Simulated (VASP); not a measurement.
# LiMg (P4/mmm) in VASP: further runs

The runs below take LiMg through single point, with r2SCAN.

Program: VASP 6.6.1. These are calculated values, not measurements. Logs are shortened: lines on timing, memory, paths and dates and some standing lists are left out, and cuts for length are marked.

### 1 The cell of the first run

It takes space group P4/mmm (No. 123, tetragonal). The conventional cell has a = 3.638 Å, b = 3.638 Å, c = 3.306 Å, α = 90.00°, β = 90.00°, γ = 90.00°. Li (site symmetry 4/mmm) has 8 Mg at 3.06 Å and 6 Li at 3.31 to 3.64 Å within 4.0 Å. Within 4.0 Å of Mg (site symmetry 4/mmm) lie 8 Li at 3.06 Å and 6 Mg at 3.31 to 3.64 Å.

### 2 Single point, r2SCAN (biaxial strain in the a-b plane: +6.0 %)

POSCAR reads:

```
LiMg
1.0
    3.6378837096      0.0000000000      0.0000000000
    0.0000000000      3.6378837096      0.0000000000
    0.0000000000      0.0000000000      3.3062068579
Li Mg
1 1
Direct
    0.0000000000      0.0000000000      0.0000000000
    0.5000000000      0.5000000000      0.5000000000
```

INCAR.step1 reads:

```
SYSTEM = LiMg
PREC = Accurate
ENCUT = 830
ISMEAR = 0
SIGMA = 0.1
LREAL = .False.
LASPH = .True.
NELM = 120
NBANDS = 14
GGA = PE
ALGO = Normal
EDIFF = 1E-5
LWAVE = .True.
LCHARG = .False.
GGA_COMPAT = .False.
```

INCAR.step2 reads:

```
SYSTEM = LiMg
PREC = Accurate
ENCUT = 830
EDIFF = 1E-6
ISMEAR = 0
SIGMA = 0.1
LREAL = .False.
LASPH = .True.
NELM = 120
ALGO = Normal
ISIF = 2
LWAVE = .False.
LCHARG = .False.
METAGGA = R2SCAN
LMIXTAU = .True.
NBANDS = 14
ISTART = 1
GGA_COMPAT = .False.
```

KPOINTS reads:

```
regular mesh
0
Gamma
  12 12 12
  0 0 0
```

Potentials or basis: VASP PAW PBE potentials, release 64 (Li_sv, Mg_sv).

The run is started by

```console
> cat potpaw_PBE.64/Li_sv/POTCAR potpaw_PBE.64/Mg_sv/POTCAR > POTCAR
> cp INCAR.step1 INCAR
> mpirun -np 1 vasp_std > vasp.out
> cp INCAR.step2 INCAR
> mpirun -np 1 vasp_std > vasp.out
```

OUTCAR:

```text
SYSTEM = LiMg
   PREC = Accurate
   ENCUT = 830
   EDIFF = 1E-6
   ISMEAR = 0
   LREAL = .False.
   LASPH = .True.
   NELM = 120
   ISIF = 2
   METAGGA = R2SCAN
   ISTART = 1

 ion  position               nearest neighbor table
   1  0.000  0.000  0.000-
   2  0.500  0.500  0.500-

  LATTYP: Found a simple tetragonal cell.
 ALAT       =     3.6378837096
 C/A-ratio  =     0.9088269779

  Lattice vectors:

 A1 = (   3.6378837096,   0.0000000000,   0.0000000000)
 A2 = (   0.0000000000,   3.6378837096,   0.0000000000)
 A3 = (   0.0000000000,   0.0000000000,   3.3062068579)

Analysis of symmetry for initial positions (statically):
=====================================================================
 Subroutine PRICEL returns:
 Original cell was already a primitive cell.

 Routine SETGRP: Setting up the symmetry group for a
 simple tetragonal supercell.

 Subroutine GETGRP returns: Found 16 space group operations
 (whereof 16 operations were pure point group operations)
 out of a pool of 16 trial point group operations.

The static configuration has the point symmetry D_4h.

Analysis of symmetry for dynamics (positions and initial velocities):
=====================================================================
 Subroutine PRICEL returns:
 Original cell was already a primitive cell.

 Routine SETGRP: Setting up the symmetry group for a
 simple tetragonal supercell.

 Subroutine GETGRP returns: Found 16 space group operations
 (whereof 16 operations were pure point group operations)
 out of a pool of 16 trial point group operations.

The dynamic configuration has the point symmetry D_4h.

 Subroutine INISYM returns: Found 16 space group operations
 (whereof 16 operations are pure point group operations),
 and found     1 'primitive' translations

----------------------------------------------------------------------------------------

                                     Primitive cell

  volume of cell :      43.7550

  direct lattice vectors                    reciprocal lattice vectors
     3.637883710  0.000000000  0.000000000     0.274885092  0.000000000  0.000000000
     0.000000000  3.637883710  0.000000000     0.000000000  0.274885092  0.000000000
     0.000000000  0.000000000  3.306206858     0.000000000  0.000000000  0.302461414

  length of vectors
     3.637883710  3.637883710  3.306206858     0.274885092  0.274885092  0.302461414

  position of ions in fractional coordinates (direct lattice)
     0.000000000  0.000000000  0.000000000
     0.500000000  0.500000000  0.500000000

  ion indices of the primitive-cell ions
   primitive index   ion index
                 1           1
                 2           2

----------------------------------------------------------------------------------------

 KPOINTS: regular mesh

Automatic generation of k-mesh.
 Grid dimensions read from file:
 generate k-points for:   12   12   12

 Generating k-lattice:

  Cartesian coordinates                     Fractional coordinates (reciprocal lattice)
     0.022907091  0.000000000  0.000000000     0.083333333  0.000000000  0.000000000
     0.000000000  0.022907091  0.000000000     0.000000000  0.083333333  0.000000000
     0.000000000  0.000000000  0.025205118     0.000000000  0.000000000  0.083333333

  Length of vectors
     0.022907091  0.022907091  0.025205118

  Shift w.r.t. Gamma in fractional coordinates (k-lattice)
     0.000000000  0.000000000  0.000000000

 Subroutine IBZKPT returns following result:
 ===========================================

 Found    196 irreducible k-points:

 Following reciprocal coordinates:
            Coordinates               Weight
  0.000000  0.000000  0.000000      1.000000
  0.083333  0.000000  0.000000      4.000000
  0.166667  0.000000  0.000000      4.000000
  0.250000  0.000000  0.000000      4.000000
  0.333333  0.000000  0.000000      4.000000
  0.416667  0.000000  0.000000      4.000000
[... 16 lines left out ...]
  0.333333  0.333333  0.000000      4.000000
  0.416667  0.333333  0.000000      8.000000
 [... further k-points ...]
   k-points           NKPTS =    196   k-points in BZ     NKDIM =    196   number of bands    NBANDS=     14
   number of dos      NEDOS =    301   number of ions     NIONS =      2
   total plane-waves  NPLWV =  41472
   dimension x,y,z NGX =    36 NGY =   36 NGZ =   32
   dimension x,y,z NGXF=    72 NGYF=   72 NGZF=   64
   ions per type =               1   1
   NGX,Y,Z   is equivalent  to a cutoff of  16.45, 16.45, 16.09 a.u.
   NGXF,Y,Z  is equivalent  to a cutoff of  32.90, 32.90, 32.18 a.u.
 SYSTEM =  LiMg
   PREC   = accura    normal or accurate (medium, high low for compatibility)
   ISTART =      1    job   : 0-new  1-cont  2-samecut
   ICHARG =      0    charge: 1-file 2-atom 10-const
   ISPIN  =      1    spin polarized calculation?
   LNONCOLLINEAR =      F non collinear calculations
   LSORBIT =      F    spin-orbit coupling
   LASPH  =      T    aspherical Exc in radial PAW
   ENCUT  =  830.0 eV  61.00 Ry    7.81 a.u.   8.55  8.55  7.77*2*pi/ulx,y,z
   NELM   =    120;   NELMIN=  2; NELMDL=  0     # of ELM steps
   EDIFF  = 0.1E-05   stopping-criterion for ELM
   LREAL  =      F    real-space projection
   EDIFFG = 0.1E-04   stopping-criterion for IOM
   NSW    =      0    number of steps for IOM
   IBRION =     -1    ionic relax: 0-MD 1-quasi-New 2-CG
   NFREE  =      0    steps in history (QN), initial steepest desc. (CG)
   ISIF   =      2    stress and relaxation
   ISYM   =      2    0-nonsym 1-usesym 2-fastsym
   POTIM  = 0.5000    time-step for ionic-motion
   TEBEG  =    0.0;   TEEND  =   0.0 temperature during run
   PSTRESS=    0.0 pullay stress
   NELECT =      13.0000    total number of electrons
   NUPDOWN=      -1.0000    fix difference up-down
   EMIN   =  10.00;   EMAX   =-10.00  energy-range for DOS
   EFERMI =   0.00;   METHOD = LEGACY
   ISMEAR =     0;   SIGMA  =   0.10  broadening in eV -4-tet -1-fermi 0-gaus
   EFERMI_NEDOS =   21; number of points for ismear=-14 and -15
   IALGO  =     38    algorithm
   IMIX   =      4    mixing-type and parameters
     AMIX     =   0.40;   BMIX     =  1.00
     AMIX_MAG =   1.60;   BMIX_MAG =  1.00
  volume/ion in A,a.u.               =      21.88       147.64
  Fermi-wavevector in a.u.,A,eV,Ry     =   1.092396  2.064329 16.236224  1.193329
  Thomas-Fermi vector in A             =   2.228661
   LORBIT       =      0    0 simple, 1 ext, 2 COOP (PROOUT), +10 PAW based schemes
   METAGGA = R2SCAN    functional components
   LHFCALC =     F    Hartree Fock is set to
   AEXX    =    0.0000 exact exchange contribution
   IVDW    =     0    specifies the selected vdW correction
   LEPSILON=     F    determine dielectric tensor
   LRPA    =     F    only Hartree local field effects (RPA)
 non-spin polarized calculation
 Gauss-broadening in eV      SIGMA  =   0.10
  energy-cutoff  :      830.00
  volume of cell :       43.75
 maximum number of plane-waves:      2415
 NGX is ok and might be reduce to    36
   NGX = 17   NGY = 17   NGZ = 15

 number of electron      13.0000008 magnetization

 Free energy of the ion-electron system (eV)
  ---------------------------------------------------
  ext. energy  EPLUGINS =         0.00000000
  ---------------------------------------------------
  free energy    TOTEN  =        -6.65754656 eV

  energy without entropy =       -6.65371013  energy(sigma->0) =       -6.65562835

 E-fermi :   1.3661     XC(G=0):  -8.4966

 val. band max:        1.3563530094   @ k =   0.5000   0.5000   0.2500
 cond. band min:       1.3674067489   @ k =   0.5000   0.1667   0.5000
 fundamental gap:      0.0110537395
 Fermi energy:         1.3660724556

 k-point     1 :       0.0000    0.0000    0.0000
  band No.  band energies     occupation
      1     -77.6685      2.00000
      2     -46.4891      2.00000
      3     -42.7740      2.00000
      4     -42.7740      2.00000
      5     -42.7691      2.00000
      6      -4.3302      2.00000
      7       5.8283      0.00000
      8       5.8283      0.00000
      9       6.8190      0.00000
     10       7.7293      0.00000
     11       8.2744      0.00000
     12      13.5213      0.00000
     13      16.6826      0.00000
     14      17.1448      0.00000

 k-point     2 :       0.0833    0.0000    0.0000
  band No.  band energies     occupation
      1     -77.6684      2.00000
      2     -46.4890      2.00000
      3     -42.7742      2.00000
      4     -42.7740      2.00000
      5     -42.7690      2.00000
      6      -4.2559      2.00000
      7       4.7005      0.00000
      8       5.9059      0.00000
      9       7.3999      0.00000
     10       8.3503      0.00000
     11       8.4405      0.00000
     12      13.5762      0.00000
     13      15.2298      0.00000
     14      16.6066      0.00000

 k-point     3 :       0.1667    0.0000    0.0000
  band No.  band energies     occupation
      1     -77.6684      2.00000
      2     -46.4889      2.00000
      3     -42.7749      2.00000
      4     -42.7739      2.00000
      5     -42.7689      2.00000
      6      -4.0341      2.00000
      7       3.2504      0.00000
      8       6.1384      0.00000
      9       7.7139      0.00000
     10       8.5775      0.00000
     11      10.0252      0.00000
     12      13.6496      0.00000
     13      13.7400      0.00000
     14      15.5379      0.00000

 k-point     4 :       0.2500    0.0000    0.0000
  band No.  band energies     occupation
      1     -77.6683      2.00000
      2     -46.4887      2.00000
      3     -42.7758      2.00000
      4     -42.7738      2.00000
      5     -42.7688      2.00000
      6      -3.6695      2.00000
      7       1.8979      0.00000
      8       6.5249      0.00000
      9       8.1057      0.00000
     10       8.9541      0.00000
     11      11.5347      0.00000
     12      12.1927      0.00000
     13      13.7534      0.00000
     14      14.5409      0.00000

 k-point     5 :       0.3333    0.0000    0.0000
  band No.  band energies     occupation
      1     -77.6682      2.00000
      2     -46.4885      2.00000
      3     -42.7767      2.00000
      4     -42.7738      2.00000
      5     -42.7688      2.00000
      6      -3.1746      2.00000
      7       0.6892      2.00000
      8       7.0621      0.00000
      9       8.6131      0.00000
     10       9.4738      0.00000
     11      10.8834      0.00000
[... 276 lines left out ...]
 k-point    22 :       0.5000    0.2500    0.0000
  band No.  band energies     occupation
      1     -77.6681      2.00000
      2     -46.4878      2.00000
      3     -42.7774      2.00000
      4     -42.7755      2.00000
      5     -42.7686      2.00000
      6      -1.4709      2.00000
      7      -0.3435      2.00000
      8       4.4548      0.00000
      9       5.3266      0.00000
     10      11.3052      0.00000
     11      12.2190      0.00000
     12      12.9426      0.00000
     13      14.7366      0.00000
     14      15.7891      0.00000

 k-point    23 :       0.3333    0.3333    0.0000
  band No.  band energies     occupation
      1     -77.6681      2.00000
      2     -46.4878      2.00000
      3     -42.7765      2.00000
      4     -42.7765      2.00000
      5     -42.7686      2.00000
      6      -1.9762      2.00000
      7       1.1213      1.99946
      8       2.7378      0.00000
      9       5.8115      0.00000
     10      10.6925      0.00000
     11      12.7414      0.00000
     12      14.1610      0.00000
     13      14.9059      0.00000
     14      15.2332      0.00000

 k-point    24 :       0.4167    0.3333    0.0000
  band No.  band energies     occupation
      1     -77.6681      2.00000
      2     -46.4876      2.00000
      3     -42.7771      2.00000
      4     -42.7764      2.00000
      5     -42.7685      2.00000
      6      -1.3539      2.00000
      7       0.5185      2.00000
      8       2.8317      0.00000
      9       4.8281      0.00000
     10      11.3430      0.00000
     11      13.3090      0.00000
     12      13.3568      0.00000
     13      15.0493      0.00000
     14      15.2803      0.00000

 [... further k-points ...]

------------------------ aborting loop because EDIFF is reached ----------------------------------------

  FORCE on cell =-STRESS in cart. coord.  units (eV):
  Direction    XX          YY          ZZ          XY          YZ          ZX
  --------------------------------------------------------------------------------------
  -------------------------------------------------------------------------------------
  Total       -0.6445161     -0.6445161     -0.3041539      0.0000000      0.0000000      0.0000000
  in kB      -23.6002570    -23.6002570    -11.1372067      0.0000000      0.0000000      0.0000000
  external PRESSURE =     -19.4459069 kB  Pullay stress =       0.0000000 kB

 VOLUME and BASIS-vectors are now :
 -----------------------------------------------------------------------------
  energy-cutoff  :      830.00
  volume of cell :       43.75
      direct lattice vectors                 reciprocal lattice vectors
     3.637883710  0.000000000  0.000000000     0.274885092  0.000000000  0.000000000
     0.000000000  3.637883710  0.000000000     0.000000000  0.274885092  0.000000000
     0.000000000  0.000000000  3.306206858     0.000000000  0.000000000  0.302461414

 POSITION                                       TOTAL-FORCE (eV/Angst)
 -----------------------------------------------------------------------------------
      0.00000      0.00000      0.00000         0.000000      0.000000      0.000000
      1.81894      1.81894      1.65310         0.000000      0.000000      0.000000
 -----------------------------------------------------------------------------------
    total drift:                                0.000000      0.000000      0.000000

  FREE ENERGIE OF THE ION-ELECTRON SYSTEM (eV)
  ---------------------------------------------------
  free  energy   TOTEN  =        -6.6575465640 eV

  energy  without entropy=       -6.6537101303  energy(sigma->0) =       -6.65562835
```

Run time: 13 min. Hardware: 1 thread of Intel Xeon Platinum 8259CL at 2.50GHz (Skylake/Cascade Lake), shared host; peak memory 0.35 GiB.

What came out:

- Free energy: -6.6575 eV
- Pressure: -1.9 GPa
- Band gap on the k mesh: zero (an odd number of electrons rules out a gap without spin polarisation)

Levels at points of the mesh, in eV from the Fermi level:
| k point | band 3 | band 4 | band 5 | band 6 | band 7 | band 8 | band 9 | band 10 | band 11 | band 12 |
| --- | --- | --- | --- | --- | --- | --- | --- | --- | --- | --- |
| (0.00, 0.00, 0.00) | -44.14 | -44.14 | -44.14 | -5.70 | 4.46 | 4.46 | 5.45 | 6.36 | 6.91 | 12.16 |
| (0.50, 0.00, 0.00) | -44.14 | -44.14 | -44.13 | -3.59 | -2.20 | 6.94 | 7.66 | 8.12 | 9.22 | 10.07 |
| (0.50, 0.50, 0.00) | -44.14 | -44.14 | -44.13 | -0.89 | -0.89 | -0.25 | 1.94 | 11.59 | 12.69 | 12.89 |
| (0.00, 0.00, 0.50) | -44.15 | -44.14 | -44.14 | -2.88 | -1.82 | 7.41 | 7.41 | 8.39 | 8.39 | 8.46 |
| (0.50, 0.00, 0.50) | -44.15 | -44.14 | -44.14 | -0.49 | -0.32 | 0.65 | 2.36 | 10.03 | 10.79 | 10.93 |
| (0.50, 0.50, 0.50) | -44.15 | -44.14 | -44.14 | 2.31 | 2.40 | 2.49 | 2.49 | 2.79 | 2.79 | 4.73 |

Caveat: the cell differs from its parent crystal (biaxial strain in the a-b plane: +6.0 %); the PAW data sets were made with another functional, which shifts forces and pressure a little.

(Part 1 of 2 ends here.)

The gap in the log of VASP goes by the Fermi energy; the results here count the filled bands.